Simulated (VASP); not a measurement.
# Ta2O5 (P1) in VASP: further runs

Ta2O5 is run at these levels: r2SCAN; tasks: single point.

Everything below comes from runs of VASP 6.6.1. Logs are shortened: lines on timing, memory, paths and dates and some standing lists are left out, and cuts for length are marked.

### Step 1. The cell of the first run

The typed cell holds 7 atoms: a = 3.958 Å, b = 3.958 Å, c = 5.768 Å, α = 111.11°, β = 111.11°, γ = 80.79°.

### Step 2. Single point, r2SCAN

The input, POSCAR:

```
Ta2O5
1.0
    3.0140615553     -2.5646497160      0.0080547645
    3.0140615553      2.5646497160      0.0080547645
   -2.7406136253      0.0000000000      5.0749196123
Ta O
2 5
Direct
    0.2283136835      0.1530344410      0.2937755656
    0.8469655590      0.7716863165      0.7062244344
    0.6503903262      0.2341019759      0.6137410906
    0.2537342499      0.1311287415      0.9255722466
    0.2941303915      0.7404785939      0.4659203341
    0.9034802439      0.7808747355      0.0062684216
    0.8005070095      0.3842186592      0.3180995776
```

The input, INCAR.step1:

```
SYSTEM = Ta2O5
  ALGO = Normal
  EDIFF = 1E-4
  ENCUT = 520
  GGA = PE
  ISMEAR = 0
  LASPH = .TRUE.
  LCHARG = .FALSE.
  LREAL = .FALSE.
  LWAVE = .TRUE.
  NBANDS = 35
  NELM = 100
  PREC = Accurate
  SIGMA = 0.05
```

The input, INCAR.step2:

```
SYSTEM = Ta2O5
  ALGO = Normal
  EDIFF = 1E-7
  ENCUT = 520
  ISIF = 2
  ISMEAR = 0
  ISTART = 1
  LASPH = .TRUE.
  LCHARG = .TRUE.
  LELF = .TRUE.
  LMIXTAU = .TRUE.
  LREAL = .FALSE.
  LVHAR = .TRUE.
  LWAVE = .FALSE.
  METAGGA = R2SCAN
  NBANDS = 35
  NELM = 100
  PREC = Accurate
  SIGMA = 0.05
```

The input, KPOINTS:

```
k-points
0
G
  6 6 6
  0 0 0
```

Potentials or basis: VASP PAW PBE potentials, release 64 (Ta_pv, O).

Launch:

```
cat potpaw_PBE.64/Ta_pv/POTCAR potpaw_PBE.64/O/POTCAR > POTCAR
cp INCAR.step1 INCAR
mpirun -np 1 vasp_std > vasp.out
cp INCAR.step2 INCAR
mpirun -np 1 vasp_std > vasp.out
```

OUTCAR:

```text
SYSTEM = Ta2O5
   EDIFF = 1E-7
   ENCUT = 520
   ISIF = 2
   ISMEAR = 0
   ISTART = 1
   LASPH = .TRUE.
   LREAL = .FALSE.
   METAGGA = R2SCAN
   NELM = 100
   PREC = Accurate

 ion  position               nearest neighbor table
   1  0.228  0.153  0.294-   7 1.82   3 1.96   6 1.97   4 2.13   5 2.14   5 2.19   7 2.52   2 3.07
                             2 3.34   2 3.34   2 3.34
   2  0.847  0.772  0.706-   6 1.65   4 2.05   3 2.05   5 2.12   7 2.17   3 2.20   5 2.58   1 3.07
                             1 3.34   1 3.34   1 3.34
   3  0.650  0.234  0.614-   1 1.96   2 2.05   2 2.20
   4  0.254  0.131  0.926-   2 2.05   1 2.13
   5  0.294  0.740  0.466-   2 2.12   1 2.14   1 2.19   2 2.58
   6  0.903  0.781  0.006-   2 1.65   1 1.97
   7  0.801  0.384  0.318-   1 1.82   2 2.17   1 2.52

  LATTYP: Found a base centered monoclinic cell.
 ALAT       =     6.0281446361
 B/A-ratio  =     0.8508918982
 C/A-ratio  =     0.9567867228
 COS(beta)  =    -0.4728168814

  Lattice vectors:

 A1 = (   3.0140615553,  -2.5646497160,   0.0080547645)
 A2 = (   3.0140615553,   2.5646497160,   0.0080547645)
 A3 = (  -2.7406136253,   0.0000000000,   5.0749196123)

Analysis of symmetry for initial positions (statically):
=====================================================================
 Subroutine PRICEL returns:
 Original cell was already a primitive cell.

 Routine SETGRP: Setting up the symmetry group for a
 base centered monoclinic supercell.

 Subroutine GETGRP returns: Found  1 space group operations
 (whereof  1 operations were pure point group operations)
 out of a pool of  4 trial point group operations.

The static configuration has the point symmetry C_1 .

Analysis of symmetry for dynamics (positions and initial velocities):
=====================================================================
 Subroutine PRICEL returns:
 Original cell was already a primitive cell.

 Routine SETGRP: Setting up the symmetry group for a
 base centered monoclinic supercell.

 Subroutine GETGRP returns: Found  1 space group operations
 (whereof  1 operations were pure point group operations)
 out of a pool of  4 trial point group operations.

The dynamic configuration has the point symmetry C_1 .

 Subroutine INISYM returns: Found  1 space group operations
 (whereof  1 operations are pure point group operations),
 and found     1 'primitive' translations

----------------------------------------------------------------------------------------

                                     Primitive cell

  volume of cell :      78.5716

  direct lattice vectors                    reciprocal lattice vectors
     3.014061555 -2.564649716  0.008054765     0.165650051 -0.194958398  0.089456154
     3.014061555  2.564649716  0.008054765     0.165650051  0.194958398  0.089456154
    -2.740613625  0.000000000  5.074919612    -0.000525830  0.000000000  0.196763492

  length of vectors
     3.957532072  3.957532072  5.767648751     0.271018671  0.271018671  0.196764194

  position of ions in fractional coordinates (direct lattice)
     0.228313683  0.153034441  0.293775566
     0.846965559  0.771686317  0.706224434
     0.650390326  0.234101976  0.613741091
     0.253734250  0.131128741  0.925572247
     0.294130391  0.740478594  0.465920334
     0.903480244  0.780874735  0.006268422
     0.800507010  0.384218659  0.318099578

  ion indices of the primitive-cell ions
   primitive index   ion index
                 1           1
                 2           2
                 3           3
                 4           4
                 5           5
                 6           6
                 7           7

----------------------------------------------------------------------------------------

 KPOINTS: k-points

Automatic generation of k-mesh.
 Grid dimensions read from file:
 generate k-points for:    6    6    6

 Generating k-lattice:

  Cartesian coordinates                     Fractional coordinates (reciprocal lattice)
     0.027608342 -0.032493066  0.014909359     0.166666667  0.000000000 -0.000000000
     0.027608342  0.032493066  0.014909359     0.000000000  0.166666667 -0.000000000
    -0.000087638  0.000000000  0.032793915     0.000000000  0.000000000  0.166666667

  Length of vectors
     0.045169778  0.045169778  0.032794032

  Shift w.r.t. Gamma in fractional coordinates (k-lattice)
     0.000000000  0.000000000  0.000000000

 Subroutine IBZKPT returns following result:
 ===========================================

 Found    112 irreducible k-points:

 Following reciprocal coordinates:
            Coordinates               Weight
  0.000000  0.000000  0.000000      1.000000
  0.166667  0.000000  0.000000      2.000000
 -0.000000 -0.166667  0.000000      2.000000
  0.333333  0.000000  0.000000      2.000000
 -0.000000 -0.333333 -0.000000      2.000000
  0.500000  0.000000  0.000000      1.000000
[... 16 lines left out ...]
 -0.000000 -0.166667 -0.166667      2.000000
  0.333333  0.000000  0.166667      2.000000
 [... further k-points ...]
   k-points           NKPTS =    112   k-points in BZ     NKDIM =    112   number of bands    NBANDS=     35
   number of dos      NEDOS =    301   number of ions     NIONS =      7
   total plane-waves  NPLWV =  43200
   dimension x,y,z NGX =    30 NGY =   30 NGZ =   48
   dimension x,y,z NGXF=    60 NGYF=   60 NGZF=   96
   ions per type =               2   5
   NGX,Y,Z   is equivalent  to a cutoff of  12.60, 12.60, 13.84 a.u.
   NGXF,Y,Z  is equivalent  to a cutoff of  25.20, 25.20, 27.67 a.u.
 SYSTEM =  Ta2O5
   PREC   = accura    normal or accurate (medium, high low for compatibility)
   ISTART =      1    job   : 0-new  1-cont  2-samecut
   ICHARG =      0    charge: 1-file 2-atom 10-const
   ISPIN  =      1    spin polarized calculation?
   LNONCOLLINEAR =      F non collinear calculations
   LSORBIT =      F    spin-orbit coupling
   LASPH  =      T    aspherical Exc in radial PAW
   ENCUT  =  520.0 eV  38.22 Ry    6.18 a.u.   7.36  7.36 10.72*2*pi/ulx,y,z
   NELM   =    100;   NELMIN=  2; NELMDL=  0     # of ELM steps
   EDIFF  = 0.1E-06   stopping-criterion for ELM
   LREAL  =      F    real-space projection
   EDIFFG = 0.1E-05   stopping-criterion for IOM
   NSW    =      0    number of steps for IOM
   IBRION =     -1    ionic relax: 0-MD 1-quasi-New 2-CG
   NFREE  =      0    steps in history (QN), initial steepest desc. (CG)
   ISIF   =      2    stress and relaxation
   ISYM   =      2    0-nonsym 1-usesym 2-fastsym
   POTIM  = 0.5000    time-step for ionic-motion
   TEBEG  =    0.0;   TEEND  =   0.0 temperature during run
   PSTRESS=    0.0 pullay stress
   NELECT =      52.0000    total number of electrons
   NUPDOWN=      -1.0000    fix difference up-down
   EMIN   =  10.00;   EMAX   =-10.00  energy-range for DOS
   EFERMI =   0.00;   METHOD = LEGACY
   ISMEAR =     0;   SIGMA  =   0.05  broadening in eV -4-tet -1-fermi 0-gaus
   EFERMI_NEDOS =   21; number of points for ismear=-14 and -15
   IALGO  =     38    algorithm
   IMIX   =      4    mixing-type and parameters
     AMIX     =   0.40;   BMIX     =  1.00
     AMIX_MAG =   1.60;   BMIX_MAG =  1.00
  volume/ion in A,a.u.               =      11.22        75.75
  Fermi-wavevector in a.u.,A,eV,Ry     =   1.426661  2.695998 27.692768  2.035361
  Thomas-Fermi vector in A             =   2.546914
   LORBIT       =      0    0 simple, 1 ext, 2 COOP (PROOUT), +10 PAW based schemes
   METAGGA = R2SCAN    functional components
   LHFCALC =     F    Hartree Fock is set to
   AEXX    =    0.0000 exact exchange contribution
   IVDW    =     0    specifies the selected vdW correction
   LEPSILON=     F    determine dielectric tensor
   LRPA    =     F    only Hartree local field effects (RPA)
 non-spin polarized calculation
 Gauss-broadening in eV      SIGMA  =   0.05
  energy-cutoff  :      520.00
  volume of cell :       78.57
 maximum number of plane-waves:      2136
 NGX is ok and might be reduce to    30
   NGX = 15   NGY = 15   NGZ = 21

 number of electron      51.9999993 magnetization

 Free energy of the ion-electron system (eV)
  ---------------------------------------------------
  ext. energy  EPLUGINS =         0.00000000
  ---------------------------------------------------
  free energy    TOTEN  =      -144.06332658 eV

  energy without entropy =     -144.06332658  energy(sigma->0) =     -144.06332658

 E-fermi :   3.0761     XC(G=0): -12.0913

 val. band max:        2.7869429600   @ k =   0.0000   0.0000   0.0000
 cond. band min:       5.3609373031   @ k =   0.5000   0.0000   0.0000
 fundamental gap:      2.5739943431
 Fermi energy:         3.0761254693

 k-point     1 :       0.0000    0.0000    0.0000
  band No.  band energies     occupation
      1     -33.6774      2.00000
      2     -33.1357      2.00000
      3     -32.9854      2.00000
      4     -32.8589      2.00000
      5     -32.7839      2.00000
      6     -32.5887      2.00000
[... 27 lines left out ...]
     34       9.9517      0.00000
     35      10.2841      0.00000

 k-point     2 :       0.1667    0.0000    0.0000
  band No.  band energies     occupation
      1     -33.6675      2.00000
      2     -33.1425      2.00000
      3     -32.9888      2.00000
      4     -32.8675      2.00000
      5     -32.7854      2.00000
      6     -32.6002      2.00000
[... 27 lines left out ...]
     34      10.0554      0.00000
     35      10.2978      0.00000

 k-point     3 :      -0.0000   -0.1667    0.0000
  band No.  band energies     occupation
      1     -33.6706      2.00000
      2     -33.1368      2.00000
      3     -32.9864      2.00000
      4     -32.8729      2.00000
      5     -32.7852      2.00000
      6     -32.6078      2.00000
[... 27 lines left out ...]
     34      10.1883      0.00000
     35      10.5494      0.00000
[... 723 lines left out ...]
 k-point    23 :      -0.0000   -0.1667   -0.1667
  band No.  band energies     occupation
      1     -33.6470      2.00000
      2     -33.1420      2.00000
      3     -32.9856      2.00000
      4     -32.8725      2.00000
      5     -32.7821      2.00000
      6     -32.6361      2.00000
[... 27 lines left out ...]
     34      10.1972      0.00000
     35      10.5221      0.00000

 k-point    24 :       0.3333    0.0000    0.1667
  band No.  band energies     occupation
      1     -33.6319      2.00000
      2     -33.1598      2.00000
      3     -32.9966      2.00000
      4     -32.8788      2.00000
      5     -32.8015      2.00000
      6     -32.6300      2.00000
[... 27 lines left out ...]
     34      10.3302      0.00000
     35      10.4926      0.00000

 [... further k-points ...]

------------------------ aborting loop because EDIFF is reached ----------------------------------------

  FORCE on cell =-STRESS in cart. coord.  units (eV):
  Direction    XX          YY          ZZ          XY          YZ          ZX
  --------------------------------------------------------------------------------------
  -------------------------------------------------------------------------------------
  Total        3.6156486      1.4753746     13.9070781     -2.5213299      0.5402793     -2.3340186
  in kB       73.7277777     30.0848078    283.5834142    -51.4131961     11.0169985    -47.5936753
  external PRESSURE =     129.1319999 kB  Pullay stress =       0.0000000 kB

 VOLUME and BASIS-vectors are now :
 -----------------------------------------------------------------------------
  energy-cutoff  :      520.00
  volume of cell :       78.57
      direct lattice vectors                 reciprocal lattice vectors
     3.014061555 -2.564649716  0.008054765     0.165650051 -0.194958398  0.089456154
     3.014061555  2.564649716  0.008054765     0.165650051  0.194958398  0.089456154
    -2.740613625  0.000000000  5.074919612    -0.000525830  0.000000000  0.196763492

 POSITION                                       TOTAL-FORCE (eV/Angst)
 -----------------------------------------------------------------------------------
      0.34428     -0.19306      1.49396         3.041081     -0.502212     -2.171260
      2.94323     -0.19306      3.59707         5.247032      1.519347     -8.867402
      0.98389     -1.06763      3.12181        -0.521479     -0.249256      1.489934
     -1.37664     -0.31444      4.70030        -2.180996     -0.082927      1.260670
      1.84147      1.14473      2.37284         0.186455     -0.128296      0.029524
      5.05957     -0.31444      0.04538        -5.194374     -0.756934      7.688015
      2.69905     -1.06763      1.62387        -0.577719      0.200278      0.570520
 -----------------------------------------------------------------------------------
    total drift:                                0.000683     -0.000096     -0.000459

  FREE ENERGIE OF THE ION-ELECTRON SYSTEM (eV)
  ---------------------------------------------------
  free  energy   TOTEN  =      -144.0633265757 eV

  energy  without entropy=     -144.0633265757  energy(sigma->0) =     -144.06332658
```

Wall time 10 min (1 thread of Intel Xeon 6975P-C (Granite Rapids), shared host); peak memory 0.38 GiB.

Results:

```yaml
Free_energy: -144.0633 eV
Pressure: 12.9 GPa
Largest_force: 10.415 eV/Å
Band_gap_on_the_k_mesh: 2.57 eV (least direct gap 2.79 eV)
```

Forces on the atoms (eV/Å):
```
Ta   3.041 -0.502 -2.171
Ta   5.247  1.519 -8.867
O   -0.521 -0.249  1.490
O   -2.181 -0.083  1.261
O    0.186 -0.128  0.030
O   -5.194 -0.757  7.688
O   -0.578  0.200  0.571
```

Levels at points of the mesh, in eV from the valence-band top:
```tsv
k point	band 23	band 24	band 25	band 26	band 27	band 28	band 29	band 30
(0.00, 0.00, 0.00)	-1.74	-1.02	-0.84	0.00	3.64	4.22	4.80	5.38
(0.50, 0.00, 0.00)	-1.32	-0.85	-0.42	-0.22	2.57	4.07	4.46	5.48
(0.00, 0.50, 0.00)	-1.68	-1.02	-0.67	-0.49	3.06	4.41	4.92	5.32
(0.50, 0.50, 0.00)	-1.37	-1.04	-0.29	-0.11	3.46	3.59	4.57	5.23
(0.00, 0.00, 0.50)	-1.27	-1.01	-0.70	-0.48	3.81	4.49	4.80	5.48
(0.50, 0.00, 0.50)	-1.44	-0.95	-0.51	-0.19	3.42	3.66	4.77	5.39
(0.00, 0.50, 0.50)	-1.68	-0.90	-0.75	-0.64	3.48	4.54	4.73	5.41
(0.50, 0.50, 0.50)	-1.06	-0.93	-0.43	-0.02	3.28	3.98	4.29	5.20
```

Caveat: the cell differs from its parent crystal (all O atoms moved +0.263 Å, as atom 3 towards its neighbour atom 7 (O) at 2.277 Å); the stress differs along the axes, from 3 to 28 GPa; the PAW data sets were made with another functional, which shifts forces and pressure a little; spin-orbit coupling is left out, which moves the levels of the heavy elements.

(Part 1 of 2 ends here.)
